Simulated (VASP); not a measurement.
# InP with rev-vdW-DF2: from relaxation to properties

How well does rev-vdW-DF2 reproduce what experiment finds for InP? The cell is relaxed first, and properties follow on it. The steps: relaxing cell and atoms (rev-vdW-DF2), second relaxation, density, ELF and potential (rev-vdW-DF2), band structure (rev-vdW-DF2), density of states (rev-vdW-DF2), elastic constants (rev-vdW-DF2), optical spectrum (rev-vdW-DF2) and vibrations at Γ (rev-vdW-DF2). The start is a cell from a database of measured crystal structures.

Calculated with VASP 6.6.1; rev-vdW-DF2; plane waves and PAW (In_d, P).

**Measured values to reproduce.**

For InP, zinc blende (B3) (undoped (001) wafer, vertical gradient freeze, not indented), “Effect of the Indentation Load on the Raman Spectra of the InP Crystal” (2022, pmc:9331096) gives, by confocal micro-Raman, 532 nm: Raman mode (TO) 306.9 ± 0.3 cm⁻¹ [TO mode is forbidden in backscattering from a (001) surface, so the line is weak].

This is a report of a sequence of runs, with most program output left out.

The database entry behind the starting cell differs from later determinations by our own check (0.1 to 0.3 % short, probably kX units), so it need not match the best structure at ambient conditions.

### 1. Set-up

Before any relaxation, the start is as follows. Symmetry: F-43m, No. 216, cubic system. Conventional cell: a = 5.861 Å, b = 5.861 Å, c = 5.861 Å, α = 90.00°, β = 90.00°, γ = 90.00°. In has 4 P at 2.54 Å nearest. Nearest to P lie 4 In at 2.54 Å. Farther neighbours are not listed.

### 2. Relaxing cell and atoms (rev-vdW-DF2)

Properties are meant for the cell that this level of theory prefers, so cell and atoms are relaxed first (ISIF = 3) until forces and stress are small; EDIFFG sets the threshold. rev-vdW-DF2 revises the exchange of vdW-DF2 for solids. LUSE_VDW switches on a nonlocal correlation term for dispersion.

The input, INCAR:

```
SYSTEM = InP
PREC = Accurate
ENCUT = 400
EDIFF = 1E-06
NELM = 100
ISMEAR = 0
SIGMA = 0.05
LREAL = .FALSE.
ALGO = Normal
GGA = MK
AGGAC = 0
LUSE_VDW = .TRUE.
PARAM1 = 0.1234
PARAM2 = 0.711357
ZAB_VDW = -1.8867
LASPH = .TRUE.
NBANDS = 15
LORBIT = 11
LWAVE = .FALSE.
LCHARG = .FALSE.
KPAR = 2
IBRION = 2
NSW = 60
ISIF = 3
EDIFFG = -0.01
```

The input, POSCAR:

```
InP
1.0
    0.0000000000      2.9305000000      2.9305000000
    2.9305000000      0.0000000000      2.9305000000
    2.9305000000      2.9305000000      0.0000000000
In P
1 1
Direct
    0.0000000000      0.0000000000      0.0000000000
    0.2500000000      0.2500000000      0.2500000000
```

The input, KPOINTS:

```
Automatic mesh
0
Gamma
7 7 7
0 0 0
```

PAW data sets: In_d and P (PBE family, release 64).

Launch:

```
$ mpirun -np 2 vasp_std
```

Wall time 74 s (2 MPI ranks of AMD EPYC 7R43, shared host); peak memory 0.58 GiB.

The gap is read on the k-mesh alone, so it is an upper bound where the band edges lie off the mesh. The PAW data sets were made with PBE, which is usual practice but a small mismatch for other functionals. The run keeps the 24 symmetry operations of its start, so it cannot find a distortion of lower symmetry.

The steps of the relaxation:

| step | energy less that of the first step (eV) | largest force (eV/Å) | pressure (GPa) | volume (Å³) |
| --- | --- | --- | --- | --- |
| 1 | 0.0000 | 0.0000 | 2.24 | 50.33 |
| 2 | -0.0085 | 0.0000 | -1.06 | 52.94 |
| 3 | -0.0115 | 0.0000 | 0.01 | 52.03 |

| conventional cell, symmetrised | before | after | change |
| --- | --- | --- | --- |
| a (Å) | 5.861 | 5.926 | +1.1 % |
| b (Å) | 5.861 | 5.926 | +1.1 % |
| c (Å) | 5.861 | 5.926 | +1.1 % |
| volume (Å³/atom) | 25.17 | 26.02 | +3.4 % |

The relaxed structure:

```cif
data_structure
_symmetry_space_group_name_H-M 'P 1'
_symmetry_Int_Tables_number 1
_cell_length_a 4.1905
_cell_length_b 4.1905
_cell_length_c 4.1905
_cell_angle_alpha 60.000
_cell_angle_beta 60.000
_cell_angle_gamma 60.000
_cell_volume 52.03
loop_
_atom_site_label
_atom_site_type_symbol
_atom_site_fract_x
_atom_site_fract_y
_atom_site_fract_z
_atom_site_occupancy
In1 In 0.00000 0.00000 0.00000 1
P2 P 0.25000 0.25000 0.25000 1
```

This step gave:

```yaml
electrons: 18
bands: 15
irreducible_k_points: 20
symmetry_operations: 24
free_energy_toten: -4.412 eV
fermi_energy: 4.970 eV
pressure: 0.007402 GPa
metallic: no
valence_top_at_k: 0, 0, 0
conduction_bottom_at_k: 0, 0, 0
least_direct_gap_at_k: 0, 0, 0
scf_cycles_over_all_ionic_steps: 28
gap_on_the_k_mesh: 0.4062 eV
least_direct_gap_on_the_k_mesh: 0.4062 eV
```

It ends with forces that vanish by symmetry and a pressure of 0.01 GPa. The volume lies +3.4 % from that of the database's start.

### 3. Second relaxation

A relaxation keeps the plane waves of the cell it began with, so it is repeated from the new cell, on a basis made for it.

INCAR is that of step 2.

The input, POSCAR:

```
InP
1.0
    0.0000000000      2.9631184801      2.9631184801
    2.9631184801      0.0000000000      2.9631184801
    2.9631184801      2.9631184801      0.0000000000
In P
1 1
Direct
    0.0000000000      0.0000000000      0.0000000000
    0.2500000000      0.2500000000      0.2500000000
```

KPOINTS is that of step 2.

Launch:

```
$ mpirun -np 2 vasp_std
```

Elapsed: 27 s, on 2 MPI ranks; peak memory 0.56 GiB.

Little changed from the start: no atom moved by 0.005 Å and no cell edge by 0.1 %.

This step gave:

| Property | Result |
| --- | --- |
| Fermi energy | 4.969 eV |
| pressure | 0.01922 GPa |
| SCF cycles over all ionic steps | 12 |
| gap on the k-mesh | 0.4063 eV |
| least direct gap on the k-mesh | 0.4063 eV |

It ends with forces that vanish by symmetry and a pressure of 0.02 GPa. The volume moved by under 0.01 %: the run met its threshold at the first step.

### 4. Density, ELF and potential (rev-vdW-DF2)

The relaxed cell gets a fresh self-consistent run, on a basis set for its own volume, to fix the density and to check the remaining stress.

INCAR: that of step 3 with these lines changed.

```diff
@@ -19,7 +19,5 @@
 LWAVE = .FALSE.
-LCHARG = .FALSE.
-KPAR = 2
-IBRION = 2
-NSW = 60
-ISIF = 3
-EDIFFG = -0.01
+LCHARG = .TRUE.
+ISIF = 2
+LELF = .TRUE.
+LVHAR = .TRUE.
```

POSCAR is that of step 3.

KPOINTS is that of step 3.

Launch:

```
$ mpirun -np 2 vasp_std
```

It took 20 s on 2 MPI ranks; peak memory 0.43 GiB; 38 s of CPU time.

Numbers from this step:

- SCF cycles: 12
- bands: 16
- Fermi energy: 4.965 eV
- pressure: 0.02163 GPa

Valence electrons inside each PAW sphere by angular momentum. Sphere charges, by row:

| atom | s (e) | p (e) | d (e) | tot (e) |
| --- | --- | --- | --- | --- |
| In1 | 0.827 | 0.738 | 9.896 | 11.46 |
| P2 | 1.033 | 1.47 | 0 | 2.503 |

Valence density in the ac plane of a cell with a along [110], b along [-110] and c along [001] of the cube at fractional y = 0.000, with atoms of In and P within 0.2 Å of it. It is the smooth field of the valence electrons, not physical close to the nuclei.

Ten steps, logarithmic in the rise over the least value, from '0' (0 e/Å³) to '9' (10 e/Å³), each cell a mean:
```
98533333358996433333469
76444444446765444444456
43344444433443444444434
23344224433223343034332
22344334432222344244322
22234444322222334443322
22223333222222233433222
22222332222222222322222
22222222222222222222222
22222222222222222222222
22222222222222222222222
22222222222222222222222
33222222223332222222223
54322222234553222222235
87432222347885322222368
98532222358997432223479
```
Columns run along a (8.4 Å), rows up along c (5.9 Å), edges of the conventional cell, whose origin can differ from the input's. Atoms in or near the plane, at fractional coordinates: In at (0.50, 0.00), In at (0.00, 0.00), P at (0.75, 0.75), P at (0.25, 0.75).

ELF in the ac plane of a cell with a along [110], b along [-110] and c along [001] of the cube at fractional y = 0.000, with atoms of In and P within 0.2 Å of it. It is the smooth field of the valence electrons, not physical close to the nuclei.

Ten even steps from '0' (0.01) to '9' (0.87), each cell a mean:
```
01347777431002357775320
12479999742123589998532
33599779953334798689743
23798348973225896369852
13687557863125886468852
01578888741003688888630
00257887520001478886410
00135665210000145654100
00001221000000012221000
00000000000000000000000
00000000000000000000000
11100000011111000000011
22210000122222100000122
23221001223233210001233
02321112232013321112321
00333443330002334443310
```
Columns run along a (8.4 Å), rows up along c (5.9 Å), edges of the conventional cell, whose origin can differ from the input's. Atoms in or near the plane, at fractional coordinates: In at (0.50, 0.00), In at (0.00, 0.00), P at (0.75, 0.75), P at (0.25, 0.75).

Electrostatic potential energy in the ac plane of a cell with a along [110], b along [-110] and c along [001] of the cube at fractional y = 0.000, with atoms of In and P within 0.2 Å of it. With pseudopotentials it is smooth inside the atoms' cores, unlike the true potential.

Ten even steps from '0' (-88 eV) to '9' (4 eV), each cell a mean:
```
02699999961004899999830
35898778985346998789864
78986226898789974247998
99983003899999961016999
99984004899999961026999
99997557999999986468999
99999889999999999899999
99999999999999999999999
99999999999999999999999
99999999999999999999999
99999999999999999999999
99999999999999999999999
99999999999999999999999
67999999987668999999986
13799999973125899999852
01599999951003799999730
```
Columns run along a (8.4 Å; values clipped at the 3rd and 97th percentile), rows up along c (5.9 Å), edges of the conventional cell, whose origin can differ from the input's. Atoms in or near the plane, at fractional coordinates: In at (0.50, 0.00), In at (0.00, 0.00), P at (0.75, 0.75), P at (0.25, 0.75).

In this run the pressure is 0.02 GPa, small enough to go on.

### 5. Band structure (rev-vdW-DF2)

The mesh alone shows little of the dispersion and can miss band extrema, so KPOINTS_OPT adds a path through the symmetry points after the self-consistent cycle.

INCAR: that of step 4 with these lines changed.

```diff
@@ -16,8 +16,6 @@
 LASPH = .TRUE.
-NBANDS = 15
+NBANDS = 21
 LORBIT = 11
 LWAVE = .FALSE.
-LCHARG = .TRUE.
-ISIF = 2
-LELF = .TRUE.
-LVHAR = .TRUE.
+LCHARG = .FALSE.
+KPAR = 2
```

POSCAR is that of step 4.

KPOINTS is that of step 4.

The input, KPOINTS_OPT:

```
Line mode
16
Line-mode
Reciprocal
  0.00000000   0.00000000   0.00000000 GAMMA
  0.50000000   0.00000000   0.50000000 X

  0.50000000   0.00000000   0.50000000 X
  0.50000000   0.25000000   0.75000000 W

  0.50000000   0.25000000   0.75000000 W
  0.37500000   0.37500000   0.75000000 K

  0.37500000   0.37500000   0.75000000 K
  0.00000000   0.00000000   0.00000000 GAMMA

  0.00000000   0.00000000   0.00000000 GAMMA
  0.50000000   0.50000000   0.50000000 L

  0.50000000   0.50000000   0.50000000 L
  0.62500000   0.25000000   0.62500000 U

  0.62500000   0.25000000   0.62500000 U
  0.50000000   0.25000000   0.75000000 W

  0.50000000   0.25000000   0.75000000 W
  0.50000000   0.50000000   0.50000000 L

  0.50000000   0.50000000   0.50000000 L
  0.37500000   0.37500000   0.75000000 K

  0.62500000   0.25000000   0.62500000 U
  0.50000000   0.00000000   0.50000000 X
```

Launch:

```
$ mpirun -np 2 vasp_std
```

Run time: 68 s. Hardware: 2 MPI ranks; peak memory 0.59 GiB.

Spin-orbit coupling is off here; with elements this heavy it splits and shifts levels by tenths of an eV or more.

Numbers from this step:

* bands: 21
* Fermi energy: 4.966 eV
* pressure: 0.02572 GPa
* least gap on mesh and path: 0.4061 eV
* least direct gap on mesh and path: 0.4063 eV

Electronic bands along the path, in eV, zero at the valence-band top; v1 is the highest filled band, c1 the lowest empty one:

| point | v4 | v3 | v2 | v1 | c1 | c2 | c3 | c4 |
| --- | --- | --- | --- | --- | --- | --- | --- | --- |
| Γ | -11.31 | 0.00 | 0.00 | 0.00 | 0.41 | 4.04 | 4.04 | 4.04 |
| 0.47 of the way | -10.56 | -3.13 | -1.24 | -1.24 | 2.54 | 2.93 | 6.03 | 6.03 |
| X | -9.07 | -5.66 | -2.22 | -2.22 | 1.73 | 2.20 | 8.89 | 9.29 |
| 0.47 of the way | -9.04 | -5.60 | -2.52 | -2.50 | 2.53 | 2.91 | 7.64 | 7.68 |
| W | -9.00 | -5.52 | -2.84 | -2.79 | 4.19 | 4.23 | 5.41 | 6.15 |
| 0.53 of the way | -9.05 | -5.52 | -3.09 | -2.23 | 2.96 | 4.29 | 6.32 | 6.86 |
| K | -9.08 | -5.52 | -3.17 | -1.86 | 2.30 | 4.26 | 7.38 | 7.38 |
| 0.53 of the way | -10.49 | -3.56 | -1.75 | -0.47 | 2.55 | 4.44 | 4.81 | 5.16 |
| Γ | -11.31 | 0.00 | 0.00 | 0.00 | 0.41 | 4.04 | 4.04 | 4.04 |
| 0.47 of the way | -10.75 | -3.18 | -0.48 | -0.48 | 1.62 | 4.69 | 4.69 | 4.97 |
| L | -9.69 | -5.60 | -0.93 | -0.93 | 1.33 | 4.76 | 4.76 | 6.91 |
| 0.47 of the way | -9.48 | -5.48 | -2.30 | -1.28 | 2.49 | 4.38 | 5.59 | 6.83 |
| U | -9.08 | -5.52 | -3.17 | -1.86 | 2.30 | 4.26 | 7.38 | 7.38 |
| 0.53 of the way | -9.04 | -5.51 | -3.07 | -2.31 | 3.14 | 4.29 | 6.16 | 6.74 |
| W | -9.00 | -5.52 | -2.84 | -2.79 | 4.19 | 4.23 | 5.41 | 6.15 |
| 0.53 of the way | -9.42 | -5.45 | -2.50 | -1.49 | 2.89 | 4.15 | 5.72 | 6.99 |
| L | -9.69 | -5.60 | -0.93 | -0.93 | 1.33 | 4.76 | 4.76 | 6.91 |
| 0.53 of the way | -9.43 | -5.46 | -2.53 | -1.36 | 2.57 | 4.45 | 5.81 | 6.72 |
| K | -9.08 | -5.52 | -3.17 | -1.86 | 2.30 | 4.26 | 7.38 | 7.38 |
| jump to U | -9.08 | -5.52 | -3.17 | -1.86 | 2.30 | 4.26 | 7.38 | 7.38 |
| 0.53 of the way | -9.05 | -5.63 | -2.59 | -2.14 | 1.97 | 2.71 | 8.22 | 8.59 |
| X | -9.07 | -5.66 | -2.22 | -2.22 | 1.73 | 2.20 | 8.89 | 9.29 |

Of the projections kept (In, P), the largest for each band there; the rest of the weight can lie on other orbitals:

| point | v4 | v3 | v2 | v1 | c1 | c2 | c3 | c4 |
| --- | --- | --- | --- | --- | --- | --- | --- | --- |
| Γ | P 0.67 | P 0.76 | P 0.76 | P 0.76 | In 0.51 | In 0.96 | In 0.96 | In 0.96 |
| X | P 0.80 | In 0.76 | P 0.61 | P 0.61 | In 0.75 | In 0.71 | P 0.81 | In 0.59 |
| W | P 0.79 | In 0.77 | P 0.60 | P 0.54 | P 0.54 | P 0.65 | In 0.76 | In 0.92 |
| K | P 0.78 | In 0.76 | P 0.56 | P 0.62 | In 0.72 | P 0.55 | In 0.63 | In 0.52 |
| Γ | P 0.67 | P 0.76 | P 0.76 | P 0.76 | In 0.51 | In 0.96 | In 0.96 | In 0.96 |
| L | P 0.71 | In 0.66 | P 0.67 | P 0.67 | In 0.65 | In 0.86 | In 0.86 | P 0.73 |

The path finds the gap of the mesh within 0.02 eV, so the mesh comes close to both band edges.

### 6. Density of states (rev-vdW-DF2)

Here the states are counted by energy and projected on the atoms. The mesh is finer than in the run before.

INCAR: that of step 5 with these lines changed.

```diff
@@ -5,3 +5,3 @@
 NELM = 100
-ISMEAR = 0
+ISMEAR = -5
 SIGMA = 0.05
@@ -21 +21,2 @@
 KPAR = 2
+NEDOS = 2001
```

POSCAR is that of step 5.

The input, KPOINTS:

```
Automatic mesh
0
Gamma
10 10 10
0 0 0
```

Launch:

```
$ mpirun -np 2 vasp_std
```

The job ended after 38 s (2 MPI ranks; peak memory 0.6 GiB; 74 s of CPU time).

This step gave:

```yaml
irreducible_k_points: 47
free_energy_toten: -4.418 eV
fermi_energy: 4.769 eV
pressure: 0.04207 GPa
gap_on_the_k_mesh: 0.4077 eV
least_direct_gap_on_the_k_mesh: 0.4077 eV
```

The density of states has structure finer than the step of the table below, so its rows give means over 1 eV, whole bins alone (the curve runs from -12.0 to 8.30 eV). Peaks (eV: height): total -5.4: 3.69, 2.7: 2.48, 4.4: 2.72, 5.5: 2.23; P p -5.4: 0.505, -2.9: 0.414, -1.0: 0.557, 4.4: 0.318; In p -2.9: 0.27, -2.1: 0.320, 4.4: 0.389, 5.5: 0.414; In s -5.4: 1.35, 2.7: 0.369; P s -9.1: 1.01, 2.7: 0.133.

States under -12.0 eV and over 8.3 eV are left out. Table of density of states by energy, zero at the valence-band top; means over each step; values in states/eV/cell:

| energy (eV) | total | P p | In p | In s | P s |
| --- | --- | --- | --- | --- | --- |
| -11 | 0.234 | 8.2e-4 | 0.00253 | 0.0360 | 0.0868 |
| -10 | 0.965 | 0.00423 | 0.0289 | 0.0927 | 0.399 |
| -9 | 0.802 | 0.00167 | 0.0380 | 0.0282 | 0.373 |
| -8 | 0 | 0 | 0 | 0 | 0 |
| -7 | 0 | 0 | 0 | 0 | 0 |
| -6 | 0.133 | 0.0180 | 0.00196 | 0.0528 | 0.00186 |
| -5 | 1.31 | 0.182 | 0.0443 | 0.442 | 0.0543 |
| -4 | 0.326 | 0.0494 | 0.0165 | 0.0813 | 0.0309 |
| -3 | 0.959 | 0.217 | 0.135 | 0.0440 | 0.0207 |
| -2 | 1.77 | 0.484 | 0.270 | 0.0336 | 0.0153 |
| -1 | 1.36 | 0.445 | 0.185 | 0.0107 | 0.00529 |
| 0 | 0.146 | 0.0549 | 0.0141 | 4.8e-4 | 2.8e-4 |
| 1 | 0.0177 | 0.00232 | 7.3e-4 | 0.00391 | 0.00315 |
| 2 | 0.807 | 0.0869 | 0.0680 | 0.128 | 0.0699 |
| 3 | 1.48 | 0.191 | 0.122 | 0.208 | 0.0716 |
| 4 | 1.42 | 0.179 | 0.197 | 0.0811 | 0.0275 |
| 5 | 1.51 | 0.147 | 0.309 | 0.0218 | 0.0116 |
| 6 | 1.29 | 0.162 | 0.226 | 0.0172 | 0.0235 |
| 7 | 1.20 | 0.168 | 0.178 | 0.0131 | 0.0170 |

The gap on this mesh is 0.41 eV. In the top eV of the valence band the largest shares in the PAW spheres are P p 35 % and In p 12 %; in the lowest eV of the conduction band, In s 23 %, P s 20 % and P p 13 %. The rest lies in smaller channels or between the spheres.

### 7. Elastic constants (rev-vdW-DF2)

IBRION = 6 with ISIF = 3 strains the cell both ways at fixed fractional positions, and adds the ions' share afterwards from the force constants. Stress converges slowly with the basis, so the cutoff is raised.

The input, INCAR:

```
SYSTEM = InP
PREC = Accurate
ENCUT = 500
EDIFF = 1E-07
NELM = 100
ISMEAR = 0
SIGMA = 0.05
LREAL = .FALSE.
ALGO = Normal
GGA = MK
AGGAC = 0
LUSE_VDW = .TRUE.
PARAM1 = 0.1234
PARAM2 = 0.711357
ZAB_VDW = -1.8867
LASPH = .TRUE.
NBANDS = 15
LORBIT = 11
LWAVE = .FALSE.
LCHARG = .FALSE.
KPAR = 2
IBRION = 6
NFREE = 2
POTIM = 0.015
ISIF = 3
NSW = 1
```

POSCAR is that of step 6.

The input, KPOINTS:

```
Automatic mesh
0
Gamma
7 7 7
0 0 0
```

Launch:

```
$ mpirun -np 2 vasp_std
```

Elapsed: 16 min, on 2 MPI ranks; peak memory 0.8 GiB; 32 min of CPU time.

The last energy, forces, stress and levels in OUTCAR belong to the last displaced cell, not to the cell of POSCAR.

This step gave:

```yaml
bands: 15
irreducible_k_points: 20
pressure_of_the_cell: 0.009100 GPa
largest_force_of_the_cell: 0 eV/Å
mechanically_stable: yes
bulk_modulus_voigt: 62.10 GPa
shear_modulus_voigt: 32.31 GPa
bulk_modulus_hill: 62.10 GPa
shear_modulus_hill: 30.44 GPa
young_s_modulus: 78.50 GPa
poisson_s_ratio: 0.2893
```

Elastic constants with relaxed ions, Voigt order xx yy zz yz xz xy (GPa):

```
88.43 48.93 48.93  0.00  0.00  0.00
48.93 88.43 48.93  0.00  0.00  0.00
48.93 48.93 88.43  0.00  0.00  0.00
 0.00  0.00  0.00 40.69  0.00  0.00
 0.00  0.00  0.00  0.00 40.69  0.00
 0.00  0.00  0.00  0.00  0.00 40.69
```

(Continued in part 2 of 2.)

[Lines on the potential files, build, host, timing and source positions are cut from VASP's logs without a mark.]

[Logs are printed without paths, hosts, clocks, repeated set-up lines and the standing remarks that a program may print on its own settings, such as how far it seeks lower states.]

[Hosts, paths, dates, database ids (printed as entryN), source tags and the programs' standing remarks are cut or masked in the printed files.]

[A measured line is paired with the nearest computed mode of its activity, which favours agreement.]

[In band tables of VASP the shares of atoms and orbitals are scaled to a sum of 1 inside the atoms' spheres.]
